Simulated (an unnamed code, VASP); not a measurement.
# Cross-check of TiS2 between VASP and the unnamed code

One calculation is typed for both programs; each brings its own data sets. How far apart do they land? The cell is taken from a series of runs on this material, whose earlier steps may have relaxed, scaled, displaced or heated it; both programs get it as it stands.

Program: the unnamed code. Level of theory: plane waves, with VASP 6.6.1 beside it; PBE with D3(BJ). Results are calculated unless marked as measured.

## 1. The structure

The structure is trigonal, space group P-3m1 (No. 164). Conventional cell: a = 3.347 Å, b = 3.347 Å, c = 5.457 Å, α = 90.00°, β = 90.00°, γ = 120.00°. Nearest to S lie 3 Ti at 2.40 Å. Nearest to Ti lie 6 S at 2.40 Å. Farther neighbours and most contacts between anions are not listed.

As a file:

```xyz
3
Lattice="3.3468 0.0000 0.0000 -1.6734 2.8984 0.0000 0.0000 0.0000 5.4572" Properties=species:S:1:pos:R:3 pbc="T T T"
S     0.0000    1.9323    1.4300
S     1.6734    0.9661    4.0272
Ti    0.0000    0.0000    0.0000
```

## 2. VASP: zone-centre phonons, PBE with D3(BJ)

Second derivatives magnify differences that forces hide, and they need a tight electronic threshold.

Lines of VASP's logs that name or quote its potential files are left out.

Input file INCAR:

```
SYSTEM = TiS2
PREC = Accurate
ENCUT = 500
EDIFF = 1E-08
NELM = 120
ISMEAR = 1
SIGMA = 0.2
LREAL = .FALSE.
ALGO = Normal
GGA = PE
IVDW = 12
NBANDS = 18
LASPH = .TRUE.
LORBIT = 11
LWAVE = .FALSE.
LCHARG = .FALSE.
ISIF = 2
IBRION = 6
NFREE = 2
POTIM = 0.015
NSW = 1
GGA_COMPAT = .FALSE.
KPAR = 2
```

Input file POSCAR:

```
TiS2
1.0
    3.3468236838      0.0000000000      0.0000000000
   -1.6734118419      2.8984343321      0.0000000000
    0.0000000000      0.0000000000      5.4571963195
S Ti
2 1
Direct
    0.3333333333      0.6666666667      0.2620325925
    0.6666666667      0.3333333333      0.7379674075
    0.0000000000      0.0000000000      0.0000000000
```

Input file KPOINTS:

```
Automatic mesh
0
Gamma
15 15 8
0 0 0
```

The projector-augmented-wave data sets are S and Ti_sv (PBE family, release 64).

On the command line:

```bash
$ mpirun -np 2 vasp_std
```

Numbers of over 12 decimals in the logs are rounded to 6 here.

The program printed:

```text
[banner, memory and clock lines left out]
running    2 mpi-ranks, on    1 nodes
 distrk:  each k-point on    1 cores,    2 groups
 distr:  one band on    1 cores,    1 groups

 POSCAR found type information on POSCAR S Ti
 POSCAR found :  2 types and       3 ions
 LDA part: xc-table for (Slater+PW92), standard interpolation
 POSCAR, INCAR and KPOINTS ok, starting setup
 FFT: planning ... GRIDC
 FFT: planning ... GRID_SOFT
 FFT: planning ... GRID
 WAVECAR not read
 entering main loop
       N       E                     dE             d eps       ncg     rms          rms(c)
DAV:   1     0.206258818954E+03    0.20626E+03   -0.11571E+04  6912   0.132E+03
DAV:   2    -0.258496843671E+01   -0.20884E+03   -0.20315E+03  7262   0.348E+02
DAV:   3    -0.226244346875E+02   -0.20039E+02   -0.19486E+02 10002   0.102E+02
DAV:   4    -0.233551847339E+02   -0.73075E+00   -0.72956E+00  9008   0.183E+01
DAV:   5    -0.233815047580E+02   -0.26320E-01   -0.26314E-01 10198   0.325E+00    0.151E+01
DAV:   6    -0.209190397325E+02    0.24625E+01   -0.30291E+01  8288   0.464E+01    0.108E+01
DAV:   7    -0.201024991470E+02    0.81654E+00   -0.16135E+01  8720   0.301E+01    0.616E+00
DAV:   8    -0.199008281685E+02    0.20167E+00   -0.28863E+00  8122   0.140E+01    0.268E+00
DAV:   9    -0.198459656830E+02    0.54862E-01   -0.42037E-01  8538   0.523E+00    0.661E-01
DAV:  10    -0.198465628644E+02   -0.59718E-03   -0.17999E-02  7980   0.110E+00    0.353E-01
DAV:  11    -0.198481521387E+02   -0.15893E-02   -0.98001E-03 10324   0.721E-01    0.354E-01
DAV:  12    -0.198465645269E+02    0.15876E-02   -0.64608E-03  9618   0.579E-01    0.849E-02
DAV:  13    -0.198465869236E+02   -0.22397E-04   -0.17976E-04  7804   0.105E-01    0.527E-02
DAV:  14    -0.198465682849E+02    0.18639E-04   -0.71408E-05  9068   0.555E-02    0.103E-02
DAV:  15    -0.198465683387E+02   -0.53841E-07   -0.22024E-06  8208   0.118E-02    0.825E-03
DAV:  16    -0.198465677500E+02    0.58870E-06   -0.41347E-06  8876   0.132E-02    0.238E-03
DAV:  17    -0.198465678412E+02   -0.91178E-07   -0.29627E-07  8068   0.483E-03    0.142E-03
DAV:  18    -0.198465678371E+02    0.41346E-08   -0.19210E-08  5612   0.131E-03
   1 F= -.21102059E+02 E0= -.21102803E+02  d E =0.223145E-02
[... from here on, the cycles between the ionic steps are left out ...]
   2 F= -.21101570E+02 E0= -.21102313E+02  d E =0.222779E-02
   3 F= -.21101570E+02 E0= -.21102313E+02  d E =0.222780E-02
   4 F= -.21100874E+02 E0= -.21101597E+02  d E =0.216891E-02
   5 F= -.21100795E+02 E0= -.21101555E+02  d E =0.227846E-02
   6 F= -.21101700E+02 E0= -.21102441E+02  d E =0.222251E-02
   7 F= -.21101700E+02 E0= -.21102441E+02  d E =0.222251E-02
   8 F= -.21100348E+02 E0= -.21101090E+02  d E =0.222479E-02
 Finite differences progress:
  Degree of freedom:   4/  4
  Displacement:        1/  2
  Total:               7/  8
 bond charge predicted
       N       E                     dE             d eps       ncg     rms          rms(c)
DAV:   1    -0.198168835494E+02    0.27971E-01   -0.24701E+00  8826   0.368E+01    0.440E-01
DAV:   2    -0.198445376452E+02   -0.27654E-01   -0.30607E-01  6922   0.466E+00    0.218E-01
DAV:   3    -0.198448761638E+02   -0.33852E-03   -0.60708E-03  9048   0.702E-01    0.129E-01
DAV:   4    -0.198448569556E+02    0.19208E-04   -0.13971E-03  8830   0.304E-01    0.835E-02
DAV:   5    -0.198448489694E+02    0.79862E-05   -0.31335E-04  8750   0.150E-01    0.324E-02
DAV:   6    -0.198448544935E+02   -0.55241E-05   -0.21235E-05  8418   0.400E-02    0.220E-02
DAV:   7    -0.198448548710E+02   -0.37749E-06   -0.28228E-06  8184   0.135E-02    0.794E-03
DAV:   8    -0.198448549929E+02   -0.12192E-06   -0.96168E-07  8286   0.764E-03    0.182E-03
DAV:   9    -0.198448549790E+02    0.13838E-07   -0.15947E-07  8018   0.315E-03    0.199E-03
DAV:  10    -0.198448549780E+02    0.10205E-08   -0.84829E-09  4390   0.650E-04
   9 F= -.21100348E+02 E0= -.21101090E+02  d E =0.222479E-02
 Finite differences progress:
  Degree of freedom:   4/  4
  Displacement:        2/  2
  Total:               8/  8
```

OUTCAR, selected parts (step 2):

```text
ion  position               nearest neighbor table
   1  0.333  0.667  0.262-   3 2.40   3 2.40   3 2.40
   2  0.667  0.333  0.738-   3 2.40   3 2.40   3 2.40
   3  0.000  0.000  0.000-   1 2.40   2 2.40   1 2.40   2 2.40   2 2.40   1 2.40

  LATTYP: Found a hexagonal cell.
 ALAT       =     3.3468236838
 C/A-ratio  =     1.6305598487

 Subroutine GETGRP returns: Found 12 space group operations
 (whereof 12 operations were pure point group operations)

The static configuration has the point symmetry D_3d.

 Found    192 irreducible k-points:

   k-points           NKPTS =    192   k-points in BZ     NKDIM =    192   number of bands    NBANDS=     18

   dimension x,y,z NGX =    24 NGY =   24 NGZ =   40
   dimension x,y,z NGXF=    48 NGYF=   48 NGZF=   80

   ENCUT  =  500.0 eV  36.75 Ry    6.06 a.u.   6.10  6.10  9.95*2*pi/ulx,y,z

   NELECT =      24.0000    total number of electrons

 k-points in reciprocal lattice and weights: Automatic mesh
   0.00000000  0.00000000  0.00000000       0.001
   0.06666667 -0.00000000  0.00000000       0.003
   0.13333333 -0.00000000  0.00000000       0.003
   0.20000000 -0.00000000  0.00000000       0.003
   0.26666667 -0.00000000  0.00000000       0.003
   0.33333333  0.00000000  0.00000000       0.003
   0.40000000 -0.00000000  0.00000000       0.003
   0.46666667 -0.00000000  0.00000000       0.003
   0.06666667  0.06666667  0.00000000       0.003
[...]
0.33333333  0.26666667  0.50000000       0.007
   0.33333333  0.33333333  0.50000000       0.001

 Edisp (eV)   -1.25549

 average (electrostatic) potential at core
       1 -84.8509       2 -84.9015       3 -75.2257

 E-fermi :   6.3824

 k-point     1 :       0.0000    0.0000    0.0000
  band No.  band energies     occupation
    ...
      5      -7.7396      2.00000
      6      -5.7358      2.00000
      7       0.5811      2.00000
      8       3.6023      2.00000
      9       3.6023      2.00000
     10       6.5805     -0.04832
     11       6.5805     -0.04832
     12       6.6397     -0.06982
     13       6.9461     -0.00050
     14       6.9461     -0.00050
    ...

 k-point     2 :       0.0667   -0.0000    0.0000
  band No.  band energies     occupation
    ...
      7       0.6513      2.00000
      8       3.4993      2.00000
      9       3.6216      2.00000
     10       6.0278      2.03098
     11       6.2425      1.91928
     12       6.6011     -0.06463
     13       7.0752     -0.00001
     14       7.2546     -0.00000
     15       7.4029     -0.00000
     16       9.7577     -0.00000
    ...

 k-point     3 :       0.1333   -0.0000    0.0000
  band No.  band energies     occupation
    ...
      8       3.2413      2.00000
      9       3.6728      2.00000
     10       5.1030      2.00000
     11       5.7928      2.00025
     12       6.4001      0.85035
     13       7.0243     -0.00006
     14       7.6052     -0.00000
     15       7.6637     -0.00000
     16       9.7151     -0.00000
     17       9.8353     -0.00000
    ...

 Edisp (eV)   -1.25549

  Total       0.26532     0.26532     0.29005     0.00000    -0.00000     0.00000
  in kB       8.02990     8.02990     8.77847     0.00000    -0.00000     0.00000
  external pressure =        8.28 kB  Pullay stress =        0.00 kB

  energy-cutoff  :      500.00
  volume of cell :       52.94
      direct lattice vectors                 reciprocal lattice vectors
     3.346823684  0.000000000  0.000000000     0.298790762  0.172506927  0.000000000
    -1.673411842  2.898434332  0.000000000     0.000000000  0.345013854  0.000000000
     0.000000000  0.000000000  5.457196320     0.000000000  0.000000000  0.183244278

 POSITION                                       TOTAL-FORCE (eV/Angst)
 -----------------------------------------------------------------------------------
     -0.00000      1.93229      1.42996         0.000000     -0.000000     -0.110801
      1.67341      0.96614      4.02723        -0.000000      0.000000     -0.117343
      0.00000      0.00000     -0.01500         0.000000     -0.000000      0.228145
 -----------------------------------------------------------------------------------
    total drift:                                0.000001      0.000000      0.000366

  FREE ENERGIE OF THE ION-ELECTRON SYSTEM (eV)
  ---------------------------------------------------
  free  energy   TOTEN  =       -21.1003482803 eV

  energy  without entropy=      -21.1025730659  energy(sigma->0) =      -21.10108988

 Eigenvectors and eigenvalues of the dynamical matrix
 ----------------------------------------------------

   1 f  =   11.640929 THz    73.142114 2PiTHz  388.299592 cm-1    48.142992 meV
             X         Y         Z           dx          dy          dz
     -0.000000  1.932290  1.429963     0.000000   -0.000000    0.462122
      1.673412  0.966145  4.027233     0.000000   -0.000000    0.462122
      0.000000  0.000000  0.000000    -0.000000    0.000000   -0.756893

   2 f  =   10.398371 THz    65.334889 2PiTHz  346.852308 cm-1    43.004186 meV
             X         Y         Z           dx          dy          dz
     -0.000000  1.932290  1.429963    -0.000000    0.000000    0.707107
      1.673412  0.966145  4.027233     0.000000   -0.000000   -0.707107
      0.000000  0.000000  0.000000     0.000000    0.000000   -0.000000

   3 f  =    7.357703 THz    46.229811 2PiTHz  245.426553 cm-1    30.429001 meV
             X         Y         Z           dx          dy          dz
     -0.000000  1.932290  1.429963     0.707107   -0.000000    0.000000
      1.673412  0.966145  4.027233    -0.707107    0.000000   -0.000000
      0.000000  0.000000  0.000000     0.000000   -0.000000    0.000000

   4 f  =    7.357703 THz    46.229811 2PiTHz  245.426553 cm-1    30.429001 meV
             X         Y         Z           dx          dy          dz
     -0.000000  1.932290  1.429963    -0.000000   -0.707107    0.000000
      1.673412  0.966145  4.027233    -0.000000    0.707107   -0.000000
      0.000000  0.000000  0.000000     0.000000   -0.000000   -0.000000

   5 f  =    5.325242 THz    33.459481 2PiTHz  177.630946 cm-1    22.023421 meV
             X         Y         Z           dx          dy          dz
     -0.000000  1.932290  1.429963     0.461864   -0.000001   -0.000000
      1.673412  0.966145  4.027233     0.461864   -0.000001    0.000000
      0.000000  0.000000  0.000000    -0.757207    0.000001    0.000000

   6 f  =    5.325242 THz    33.459481 2PiTHz  177.630946 cm-1    22.023421 meV
             X         Y         Z           dx          dy          dz
     -0.000000  1.932290  1.429963    -0.000001   -0.461864    0.000000
      1.673412  0.966145  4.027233    -0.000001   -0.461864    0.000000
      0.000000  0.000000  0.000000     0.000001    0.757207    0.000000

   7 f/i=    0.004017 THz     0.025238 2PiTHz    0.133986 cm-1     0.016612 meV
             X         Y         Z           dx          dy          dz
     -0.000000  1.932290  1.429963     0.000000    0.000000    0.535204
      1.673412  0.966145  4.027233     0.000000    0.000000    0.535204
      0.000000  0.000000  0.000000     0.000000    0.000000    0.653539

   8 f/i=    0.004400 THz     0.027643 2PiTHz    0.146754 cm-1     0.018195 meV
             X         Y         Z           dx          dy          dz
     -0.000000  1.932290  1.429963    -0.427852    0.321907   -0.000000
      1.673412  0.966145  4.027233    -0.427852    0.321907   -0.000000
      0.000000  0.000000  0.000000    -0.521943    0.392699   -0.000000

   9 f/i=    0.004400 THz     0.027643 2PiTHz    0.146754 cm-1     0.018195 meV
             X         Y         Z           dx          dy          dz
     -0.000000  1.932290  1.429963    -0.321907   -0.427852    0.000000
      1.673412  0.966145  4.027233    -0.321907   -0.427852    0.000000
      0.000000  0.000000  0.000000    -0.392699   -0.521943    0.000000

 ELASTIC MODULI CONTR FROM IONIC RELAXATION (kBar)
 Direction    XX          YY          ZZ          XY          YZ          ZX
 --------------------------------------------------------------------------------
 XX        -404.1219   -278.4954   -617.5851     -0.0000    211.3209      0.0000
 YY        -278.4954   -404.1219   -617.5851     -0.0000   -211.3209      0.0000
 ZZ        -617.5851   -617.5851  -1117.4970     -0.0000      0.0000      0.0000
 XY          -0.0000     -0.0000     -0.0000    -62.8133      0.0000    211.3208
 YZ         211.3209   -211.3209      0.0000      0.0000   -710.9411     -0.0000
 ZX           0.0000      0.0000      0.0000    211.3208     -0.0000   -710.9402
 --------------------------------------------------------------------------------

 total charge
# of ion       s       p       d       tot
------------------------------------------
    1        1.359   2.379   0.000   3.738
    2        1.359   2.379   0.000   3.738
    3        2.193   6.204   1.842  10.239
--------------------------------------------------
tot          4.910  10.963   1.842  17.715

[... 3 further parts left out ...]
```

CONTCAR:

```
TiS2
   1.00000000000000
     3.3468236837999998    0.0000000000000000    0.0000000000000000
    -1.6734118418999999    2.8984343320999999    0.0000000000000000
     0.0000000000000000    0.0000000000000000    5.4571963195000004
  S               Ti
     2     1
Direct
     0.3333333332999970    0.6666666667000030    0.2620325924999989
     0.6666666667000030    0.3333333332999970    0.7379674075000011
     0.0000000000000000    0.0000000000000000   -0.0027486641714539
```

This run has no spin polarisation, so a moment on Ti, if there is one, isn't seen.

Levels, forces or a CONTCAR printed for this step are those of its last displaced cell, not of the structure at rest.

[end of part 1 of 2]

[Lines on the potential files, build, host, timing and source positions are cut from VASP's logs without a mark.]

[Logs are printed without paths, hosts, clocks, repeated set-up lines and the standing remarks that a program may print on its own settings, such as how far it seeks lower states.]

[Hosts, paths, dates, database ids (printed as entryN), source tags and the programs' standing remarks are cut or masked in the printed files.]

[VASP runs that did not converge can be left out without a line of their own.]
